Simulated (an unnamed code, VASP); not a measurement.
**Bi2Se3 (Paraguanajuatite): VASP beside the unnamed code**

Wanted: the spread between two codes on one cell, functional and k mesh. The cell is taken from a series of VASP runs on this material, whose earlier steps may have relaxed, scaled or displaced it; both programs get it as it stands.

Main program and level: unnamed code; plane waves, with VASP 6.6.1 beside it; band structure at PBEsol, electric field gradients at PBEsol and band structure at PBEsol, spin-orbit coupling.

### Step 1. Set-up

It takes space group R-3m (No. 166, trigonal). The conventional cell has a = 4.129 Å, b = 4.129 Å, c = 28.557 Å, α = 90.00°, β = 90.00°, γ = 120.00°. Nearest to Bi lie 6 Se at 2.86 to 3.06 Å. Nearest to Se lie 6 Bi at 3.06 Å. Se has 3 Bi at 2.86 Å nearest. Farther neighbours and most contacts between anions are not listed.

As a file:

```cif
data_structure
_symmetry_space_group_name_H-M 'P 1'
_symmetry_Int_Tables_number 1
_cell_length_a 9.8131
_cell_length_b 9.8131
_cell_length_c 9.8131
_cell_angle_alpha 24.291
_cell_angle_beta 24.291
_cell_angle_gamma 24.291
_cell_volume 140.56
loop_
_atom_site_label
_atom_site_type_symbol
_atom_site_fract_x
_atom_site_fract_y
_atom_site_fract_z
_atom_site_occupancy
Bi1 Bi 0.40024 0.40024 0.40024 1
Bi2 Bi 0.59976 0.59976 0.59976 1
Se3 Se 0.00000 0.00000 0.00000 1
Se4 Se 0.21137 0.21137 0.21137 1
Se5 Se 0.78863 0.78863 0.78863 1
```

### Step 2. The unnamed code: band structure, PBEsol

The unnamed code runs on its default PAW (the set named soft_2) files.

The same path points are solved in both programs, so levels can be compared one by one.

File input.yaml:

```yaml
crystal:
  lattice:
    - [2.0646299843, 1.1920146772, 9.5190895912]
    - [-2.0646299843, 1.1920146772, 9.5190895912]
    - [0.0, -2.3840293544, 9.5190895912]
  atoms:
    - { symbol: Bi, position: [0.4002354386, 0.4002354386, 0.4002354386] }
    - { symbol: Bi, position: [0.5997645614, 0.5997645614, 0.5997645614] }
    - { symbol: Se, position: [0.0, 0.0, 0.0] }
    - { symbol: Se, position: [0.2113660863, 0.2113660863, 0.2113660863] }
    - { symbol: Se, position: [0.7886339137, 0.7886339137, 0.7886339137] }
hamiltonian:
  xc: pbesol
  pseudopotentials: { kind: paw }
kpoints:
  mp_grid: { grid: [6, 6, 6] }
  band_path:
    path:
      - [0.0, 0.0, 0.0]
      - [0.13333, 0.0, 0.0]
      - [0.3, 0.0, 0.0]
      - [0.46667, 0.0, 0.0]
      - [0.5, 0.03542, -0.03542]
      - [0.5, 0.09446, -0.09446]
      - [0.5, 0.1535, -0.1535]
      - [0.77983, 0.5, 0.22017]
      - [0.6722, 0.5, 0.3278]
      - [0.56458, 0.5, 0.43542]
      - [0.46667, 0.46667, 0.46667]
      - [0.3, 0.3, 0.3]
      - [0.13333, 0.13333, 0.13333]
      - [0.0, 0.0, 0.0]
      - [0.11285, 0.0, -0.11285]
      - [0.20314, 0.0, -0.20314]
      - [0.31599, 0.0, -0.31599]
      - [0.62915, 0.37085, 0.0]
      - [0.57534, 0.42466, 0.0]
      - [0.52153, 0.47847, 0.0]
      - [0.52153, 0.52153, 0.02362]
      - [0.57534, 0.57534, 0.08266]
      - [0.62915, 0.62915, 0.1417]
      - [0.65068, 0.65068, 0.19865]
      - [0.59686, 0.59686, 0.30627]
      - [0.54305, 0.54305, 0.4139]
      - [0.5, 0.0, 0.0]
      - [0.60763, 0.11285, 0.11285]
      - [0.71525, 0.22571, 0.22571]
      - [0.82288, 0.33856, 0.33856]
    npoints: 1
scf:
  occupations: { method: gaussian, width: 0.05 }
  n_extra_bands: 8
output:
  forces: true
  stress: true
  eigenvalues: true
```

Launch:

```console
$ dft run input.yaml --threads 2 --pin off --max-ram 4608MiB --backend cpu --events-out ev --progress --plain --runs-dir out
```

Numbers of over 12 decimals in the logs are rounded to 6 here.

Output:

```text
basis.fft_grid_basis auto: the FFT boxes are laid along the combinations [[1, 0, -1], [0, 1, -1], [0, 0, 1]] of the cell's own vectors, 4.129, 4.129 and 9.813 Å long. The dense box has 30×30×72 points. Along the cell's own vectors, as sized, it would have 72×72×72, 5.76 times as many. Of the 12 symmetry operations that the crystal satisfies within crystal.symmetry.tolerance (time reversal apart; of a slab, those that [...]
scf.n_extra_bands = 8 over 39 filled bands (N_el = 78.0): the run solves 47 bands
Engine: dft, aarch64-unknown-linux-gnu
Pseudopotentials: kind: paw
Pseudopotential: Bi, paw, valence charge 15, recommended cutoff 420 eV (normal), Bi.paw
Pseudopotential: Se, paw, valence charge 16, recommended cutoff 420 eV (normal), Se.paw
Functional definition: PBEsol
  exchange = pbesol_x
  correlation = pbesol_c
Crystal: 5 atoms, lattice volume = 140.563 Å³
Basis set: ecut = 420 eV, 2731 PW (Γ), FFT grids on a1−a3, a2−a3, a3, exchange–correlation on 60×60×144 points (8 copies of the dense FFT grid, shifted against one another)
Bands: 47, of which v1, the nominal top of the filled ones, is band 39 counted from 1 (38 counted from 0)
Symmetry: 12 space group operations
Space group: R-3m (ITA 166), of the structure as read, at distance tolerance 5.2e-5 Å
k-points: 32 of 216
Non-local potential: Bi, projectors of the file, l = 0: 2, l = 1: 2, l = 2: 2, l = 3: 2
Non-local potential: Se, projectors of the file, l = 0: 2, l = 1: 2, l = 2: 3, l = 3: 1
PAW form: soft (Blöchl's): semilocal exchange-correlation on the pseudo side does not see the compensation charge
PAW frozen core: Bi, regenerated for the run's functional, and the local potential with it (the file was generated under x = pbe(κ = 0.804, μ = 0.219515), c = pbe(β = 0.066725))
PAW frozen core: Se, regenerated for the run's functional, and the local potential with it (the file was generated under x = pbe(κ = 0.804, μ = 0.219515), c = pbe(β = 0.066725))
PAW one-centre angular grid: Bi, 590 points (default); XC on 64 Gauss nodes
PAW one-centre angular grid: Se, 590 points (default); XC on 64 Gauss nodes
Initial density: superposition of atomic densities (neutral atoms: chi_scale 0, normalization atom), corrected by the library's trained network
Initial wavefunctions: pseudopotential atomic-orbital guess
Functional: x = pbesol(κ = 0.804, μ = 0.123457), c = pbesol(β = 0.046)
SCF iter   1: F=—  HF=-40758.528063 eV  |F-HF|=—  |Δ(HF+E_count)|=         —  Δρ=3.24e-3  dr2=4.15e-2  ethr=1.77e-3  ⟨swp⟩=8.0  Hψ=6073  notcnv=0  defer=4
preconditioner: auto → Resta (q_TF=auto, 2.473 Å⁻¹)  ε∞=4.1  [insulator: Δε(μ)=0.058 eV  Ē_g=9.344 eV  σ=0.050 eV  W_gap=0.59  n_scr=36 (ndim 8)  ℏωp=16.6 eV  f_vac=0.031  D(μ)=0.15/eV (n_scr^D=0)  ε∞_Penn≈4.1]
SCF iter   2: F=—  HF=-40758.518884 eV  |F-HF|=—  |Δ(HF+E_count)|=   9.18e-3  Δρ=1.34e-3  dr2=5.68e-3  ethr=5.33e-5  ⟨swp⟩=2.7  Hψ=2526  notcnv=0  defer=54
SCF iter   3: F=—  HF=-40758.518213 eV  |F-HF|=—  |Δ(HF+E_count)|=   6.71e-4  Δρ=7.15e-4  dr2=1.06e-3  ethr=7.28e-6  ⟨swp⟩=1.8  Hψ=1617  notcnv=0  defer=54
SCF iter   4: F=—  HF=-40758.518166 eV  |F-HF|=—  |Δ(HF+E_count)|=   4.67e-5  Δρ=3.27e-4  dr2=2.09e-4  ethr=1.35e-6  ⟨swp⟩=2.2  Hψ=2133  notcnv=0  defer=54
SCF iter   5: F=—  HF=-40758.518170 eV  |F-HF|=—  |Δ(HF+E_count)|=   4.01e-6  Δρ=1.08e-4  dr2=1.97e-5  ethr=2.68e-7  ⟨swp⟩=2.0  Hψ=2014  notcnv=0  defer=54
SCF iter   6: F=—  HF=-40758.518165 eV  |F-HF|=—  |Δ(HF+E_count)|=   5.80e-6  Δρ=2.27e-5  dr2=1.19e-6  ethr=2.53e-8  ⟨swp⟩=2.0  Hψ=2197  notcnv=0  defer=54
SCF iter   7: F=—  HF=-40758.518165 eV  |F-HF|=—  |Δ(HF+E_count)|=   6.50e-7  Δρ=1.03e-5  dr2=1.85e-7  ethr=1.53e-9  ⟨swp⟩=2.0  Hψ=2378  notcnv=0  defer=54
SCF iter   8: F=-40758.518166 eV  HF=-40758.518166 eV  |F-HF|=1.99e-9  |Δ(HF+E_count)|=   2.52e-7  Δρ=2.22e-6  dr2=7.41e-9  ethr=1.28e-10  ⟨swp⟩=10.2  Hψ=6554  notcnv=0
SCF 1 converged in 8 iterations: F = -40758.518166 eV  dr2 = 7.41e-9
  greatest PAW one-centre occupation: 1.000 electrons in one spin orbital (limit 2), on the Se atom at site 4 (counted from 0), in its partial waves of l = 2
NSCF: frozen V_eff on 30 k-points
SCF converged after 8 iterations
Free energy (F): -40758.518166 eV
Harris-Foulkes:  -40758.518166 eV  (|F-HF|=1.99e-9)
Internal energy: -40758.518096 eV  (E = F + TS)
E sigma→0 (E₀):  -40758.518131 eV
Entropy (-TS):   -0.000069 eV (-0.014 meV/atom)
Fermi energy:    9.161221 eV
--- Per-component energies (eV) ---
  E_band       = -1340.983538
  E_kinetic    = 957.805983
  E_local      = -10320.759859  (includes V_loc(G=0)·N_el)
  E_nonlocal   = -650.053512
  E_hartree    = 4588.258840
  E_xc         = -611.686168
  E_vxc        = -583.648520  (∫ρ·V_xc dr)
  E_paw        = -26621.693467  (= ΣΔE_a)
  E_vpaw       = 79.160072  (= ΣTr[D̂ρ^β])
  E_aug_tail   = -0.002723  (compensation charges beyond the density's cutoff)
  E_ewald      = -8103.592047
  E_core_change = 3.204856  (= ΣΔE_core)
  E_smearing   = -0.000069  (= −TS)
  E_closure    = -0.000000  (closes the sum)
  Σ components = -40758.518166   (vs F -40758.518166, Δ=0.00e0)
--- Forces (eV/Å), atoms counted from 1 ---
  atom   1  Bi     0.00000000     0.00000000     0.01941022
  atom   2  Bi    -0.00000000     0.00000000    -0.01941022
  atom   3  Se    -0.00000000     0.00000000     0.00000000
  atom   4  Se     0.00000000     0.00000000     0.00811221
  atom   5  Se     0.00000000    -0.00000000    -0.00811221
  max |Σ_I F_I| component: 1.73e-18 eV/Å
--- Stress (GPa, compression-positive) ---
       -0.013774       0.000000       0.000000
        0.000000      -0.013774      -0.000000
        0.000000       0.000000      -0.034898
  P = ⅓ Tr σ = -0.0208 GPa (-0.208 kbar)
--- Band table (eV; the first three rows and the last of 32) ---
  k-point 0: bands = [... 35 lower, 7.2466, 7.8664, 7.8664, 9.1036, 9.2188, 10.4196, 10.4196, 11.1889, ... 4 higher]
  k-point 1: bands = [... 35 lower, 7.7404, 7.7600, 7.9597, 8.3969, 10.4287, 10.8138, 11.1170, 11.2635, ... 4 higher]
  k-point 2: bands = [... 35 lower, 6.6042, 7.5781, 7.8396, 8.5105, 10.0578, 11.0805, 11.3901, 12.1254, ... 4 higher]
  k-point 31: bands = [... 35 lower, 7.5409, 7.6537, 7.6537, 8.5557, 9.7305, 10.7387, 10.7387, 11.0980, ... 4 higher]
```

It took 8 s on 2 threads of Arm Neoverse V2, shared host; peak memory 0.49 GiB; 16 s of CPU time.

Reading the cycles: dr2 is the Hartree energy of the density residual (eV), the measure of convergence; HF is the Harris–Foulkes estimate of the energy, which meets the free energy F at convergence.

### Step 3. VASP: band structure, PBEsol

The same cell, functional, mesh and smearing now go to VASP, with its own data sets and cutoff.

Lines of VASP's logs that name or quote its potential files are left out.

File INCAR:

```
SYSTEM = Bi2Se3
PREC = Accurate
ENCUT = 400
EDIFF = 1E-06
NELM = 100
ISMEAR = 0
SIGMA = 0.05
LREAL = .FALSE.
ALGO = Normal
GGA = PS
NBANDS = 39
LORBIT = 11
LWAVE = .FALSE.
LCHARG = .FALSE.
KPAR = 4
```

File POSCAR:

```
Bi2Se3
1.0
    2.0646299843      1.1920146772      9.5190895912
   -2.0646299843      1.1920146772      9.5190895912
    0.0000000000     -2.3840293544      9.5190895912
Bi Se
2 3
Direct
    0.4002354386      0.4002354386      0.4002354386
    0.5997645614      0.5997645614      0.5997645614
    0.0000000000      0.0000000000      0.0000000000
    0.2113660863      0.2113660863      0.2113660863
    0.7886339137      0.7886339137      0.7886339137
```

File KPOINTS:

```
Automatic mesh
0
Gamma
6 6 6
0 0 0
```

File KPOINTS_OPT:

```
Line mode
16
Line-mode
Reciprocal
  0.00000000   0.00000000   0.00000000 GAMMA
  0.50000000   0.00000000   0.00000000 L

  0.50000000   0.00000000   0.00000000 L
  0.50000000   0.17712063  -0.17712063 B1

  0.82287937   0.50000000   0.17712063 B
  0.50000000   0.50000000   0.50000000 Z

  0.50000000   0.50000000   0.50000000 Z
  0.00000000   0.00000000   0.00000000 GAMMA

  0.00000000   0.00000000   0.00000000 GAMMA
  0.33856032   0.00000000  -0.33856032 X

  0.66143968   0.33856032   0.00000000 Q
  0.50000000   0.50000000   0.00000000 F

  0.50000000   0.50000000   0.00000000 F
  0.66143968   0.66143968   0.17712063 P1

  0.66143968   0.66143968   0.17712063 P1
  0.50000000   0.50000000   0.50000000 Z

  0.50000000   0.00000000   0.00000000 L
  0.82287937   0.33856032   0.33856032 P
```

The projector-augmented-wave data sets are Bi_d and Se (PBE family, release 64).

Launch:

```console
$ mpirun -np 4 vasp_std
```

Output:

```text
[banner, memory and clock lines left out]
running    4 mpi-ranks, on    1 nodes
 distrk:  each k-point on    1 cores,    4 groups
 distr:  one band on    1 cores,    1 groups

 POSCAR found type information on POSCAR BiSe
 POSCAR found :  2 types and       5 ions
|                                                                             |
|               ----> ADVICE to this user running VASP <----                  |
|                                                                             |
|     You enforced a specific xc type in the INCAR file but a different       |
|     [... a line on the potential file left out ...]
|     I HOPE YOU KNOW WHAT YOU ARE DOING!                                     |
|                                                                             |

 LDA part: xc-table for (Slater+PW92), standard interpolation
 POSCAR, INCAR and KPOINTS ok, starting setup
 FFT: planning ... GRIDC
 FFT: planning ... GRID_SOFT
 FFT: planning ... GRID
 WAVECAR not read
 entering main loop
       N       E                     dE             d eps       ncg     rms          rms(c)
DAV:   1     0.426520590727E+03    0.42652E+03   -0.19250E+04  2504   0.107E+03
DAV:   2     0.276130648691E+02   -0.39891E+03   -0.37537E+03  2542   0.319E+02
DAV:   3    -0.207277563347E+02   -0.48341E+02   -0.46690E+02  3094   0.122E+02
DAV:   4    -0.226998810358E+02   -0.19721E+01   -0.19606E+01  2962   0.269E+01
DAV:   5    -0.227720295682E+02   -0.72149E-01   -0.72140E-01  3487   0.495E+00    0.507E+00
DAV:   6    -0.220569699547E+02    0.71506E+00   -0.67351E-01  3552   0.587E+00    0.315E+00
DAV:   7    -0.220505829934E+02    0.63870E-02   -0.26923E-01  2862   0.194E+00    0.167E+00
DAV:   8    -0.220510217671E+02   -0.43877E-03   -0.37905E-02  3084   0.837E-01    0.490E-01
DAV:   9    -0.220507877166E+02    0.23405E-03   -0.18978E-03  3203   0.304E-01    0.113E-01
DAV:  10    -0.220508698973E+02   -0.82181E-04   -0.66680E-04  2964   0.108E-01    0.517E-02
DAV:  11    -0.220508822345E+02   -0.12337E-04   -0.53979E-05  3050   0.405E-02    0.274E-02
DAV:  12    -0.220508933220E+02   -0.11087E-04   -0.24282E-05  2829   0.206E-02    0.559E-03
DAV:  13    -0.220508934809E+02   -0.15899E-06   -0.13170E-06  2200   0.801E-03
   1 F= -.22050893E+02 E0= -.22050856E+02  d E =-.742756E-04
 Start KPOINTS_OPT (optional k-point list driver)
k-point batch [1-32\144]
       N       E                     dE             ncg
DAV:   1     0.174306375459E+04   -0.28436E+05     2496
DAV:   2    -0.109223035201E+05   -0.12665E+05     2576
DAV:   3    -0.124265828040E+05   -0.15043E+04     3066
DAV:   4    -0.124849080621E+05   -0.58325E+02     2932
DAV:   5    -0.124871496671E+05   -0.22416E+01     3528
DAV:   6    -0.124871945101E+05   -0.44843E-01     3299
DAV:   7    -0.124871954393E+05   -0.92911E-03     3545
DAV:   8    -0.124871954546E+05   -0.15364E-04     3165
DAV:   9    -0.124871954549E+05   -0.27458E-06     1832
[...]
k-point batch [129-144\144]
       N       E                     dE             ncg
DAV:   1     0.109484023013E+05   -0.19272E+05     1248
DAV:   2     0.456556340605E+04   -0.63828E+04     1312
DAV:   3     0.381059160536E+04   -0.75497E+03     1510
DAV:   4     0.378222651190E+04   -0.28365E+02     1472
DAV:   5     0.378110882337E+04   -0.11177E+01     1865
DAV:   6     0.378108812029E+04   -0.20703E-01     1580
DAV:   7     0.378108770688E+04   -0.41341E-03     1873
DAV:   8     0.378108769932E+04   -0.75653E-05     1476
DAV:   9     0.378108769912E+04   -0.19433E-06      953
```

Hardware: 4 MPI ranks of Intel Xeon 6975P-C (Granite Rapids), shared host.

OUTCAR, selected parts (step 3):

```text
ion  position               nearest neighbor table
   1  0.400  0.400  0.400-   5 2.86   5 2.86   5 2.86   3 3.06   3 3.06   3 3.06
   2  0.600  0.600  0.600-   4 2.86   4 2.86   4 2.86   3 3.06   3 3.06   3 3.06
   3  0.000  0.000  0.000-   2 3.06   1 3.06   2 3.06   2 3.06   1 3.06   1 3.06
   4  0.211  0.211  0.211-   2 2.86   2 2.86   2 2.86
   5  0.789  0.789  0.789-   1 2.86   1 2.86   1 2.86

  LATTYP: Found a trigonal (rhomboedric) cell.
 ALAT       =     9.8130862937
 COS(alpha) =     0.9114673997

 Subroutine GETGRP returns: Found 12 space group operations
 (whereof 12 operations were pure point group operations)

The static configuration has the point symmetry D_3d.

 Found     32 irreducible k-points:

   k-points           NKPTS =     32   k-points in BZ     NKDIM =     32   number of bands    NBANDS=     39

   dimension x,y,z NGX =    64 NGY =   64 NGZ =   64
   dimension x,y,z NGXF=   128 NGYF=  128 NGZF=  128

   ENCUT  =  400.0 eV  29.40 Ry    5.42 a.u.  16.00 16.00 16.00*2*pi/ulx,y,z

   NELECT =      48.0000    total number of electrons

 k-points in reciprocal lattice and weights: Automatic mesh
   0.00000000  0.00000000  0.00000000       0.005
   0.16666667  0.00000000 -0.00000000       0.028
   0.33333333  0.00000000 -0.00000000       0.028
   0.50000000 -0.00000000 -0.00000000       0.014
   0.16666667  0.16666667 -0.00000000       0.028
   0.33333333  0.16666667 -0.00000000       0.056
   0.50000000  0.16666667 -0.00000000       0.056
  -0.33333333  0.16666667  0.00000000       0.056
  -0.16666667  0.16666667  0.00000000       0.028
[...]
-0.33333333  0.50000000  0.33333333       0.028
   0.50000000  0.50000000  0.50000000       0.005

 average (electrostatic) potential at core
       1-106.0064       2-106.0064       3 -52.9412       4 -53.0304       5 -53.0304

 E-fermi :   5.0142

 k-point     1 :       0.0000    0.0000    0.0000
  band No.  band energies     occupation
    ...
     20       3.1009      2.00000
     21       3.1009      2.00000
     22       3.7223      2.00000
     23       3.7223      2.00000
     24       4.9582      1.88723
     25       5.0703      0.11277
     26       6.2710      0.00000
     27       6.2710      0.00000
     28       7.0403      0.00000
     29       7.6556      0.00000
    ...

 k-point     2 :       0.1667    0.0000   -0.0000
  band No.  band energies     occupation
    ...
     20       3.0088      2.00000
     21       3.5968      2.00000
     22       3.6109      2.00000
     23       3.8198      2.00000
     24       4.2521      2.00000
     25       6.2780      0.00000
     26       6.6641      0.00000
     27       6.9702      0.00000
     28       7.1161      0.00000
     29       7.6789      0.00000
    ...

 k-point     3 :       0.3333    0.0000   -0.0000
  band No.  band energies     occupation
    ...
     20       2.2284      2.00000
     21       2.4577      2.00000
     22       3.4346      2.00000
     23       3.6958      2.00000
     24       4.3645      2.00000
     25       5.9080      0.00000
     26       6.9341      0.00000
     27       7.2410      0.00000
     28       7.9779      0.00000
     29       8.6187      0.00000
    ...

  Total       -0.0007432     -0.0007432     -0.0221474      0.0000000      0.0000000      0.0000000
  in kB       -0.0084716     -0.0084716     -0.2524426      0.0000000      0.0000000      0.0000000
  external PRESSURE =      -0.0897953 kB  Pullay stress =       0.0000000 kB

  energy-cutoff  :      400.00
  volume of cell :      140.56
      direct lattice vectors                 reciprocal lattice vectors
     2.064629984  1.192014677  9.519089591     0.242174144  0.139819307  0.035017354
    -2.064629984  1.192014677  9.519089591    -0.242174144  0.139819307  0.035017354
     0.000000000 -2.384029354  9.519089591     0.000000000 -0.279638615  0.035017354

 POSITION                                       TOTAL-FORCE (eV/Angst)
 -----------------------------------------------------------------------------------
      0.00000      0.00000     11.42963         0.000000      0.000000      0.007395
      0.00000      0.00000     17.12764         0.000000      0.000000     -0.007395
      0.00000      0.00000      0.00000         0.000000      0.000000     -0.000000
      0.00000      0.00000      6.03604         0.000000     -0.000000     -0.008810
      0.00000      0.00000     22.52123         0.000000      0.000000      0.008810
 -----------------------------------------------------------------------------------
    total drift:                               -0.000000     -0.000000      0.000000

  FREE ENERGIE OF THE ION-ELECTRON SYSTEM (eV)
  ---------------------------------------------------
  free  energy   TOTEN  =       -22.0508934809 eV

  energy  without entropy=      -22.0508192053  energy(sigma->0) =      -22.05085634

 total charge
# of ion       s       p       d       tot
------------------------------------------
    1        1.610   1.074   9.963  12.648
    2        1.610   1.074   9.963  12.648
    3        1.475   2.310   0.023   3.808
    4        1.494   2.248   0.023   3.765
    5        1.494   2.248   0.023   3.765
--------------------------------------------------
tot          7.682   8.955  19.996  36.633

[... 3 further parts left out ...]
```

Spin-orbit coupling is off here; with elements this heavy it splits and shifts levels by tenths of an eV or more.

(Continued in part 2 of 3.)

[Lines on the potential files, build, host, timing and source positions are cut from VASP's logs without a mark.]

[Logs are printed without paths, hosts, clocks, repeated set-up lines and the standing remarks that a program may print on its own settings, such as how far it seeks lower states.]

[Hosts, paths, dates, database ids (printed as entryN), source tags and the programs' standing remarks are cut or masked in the printed files.]
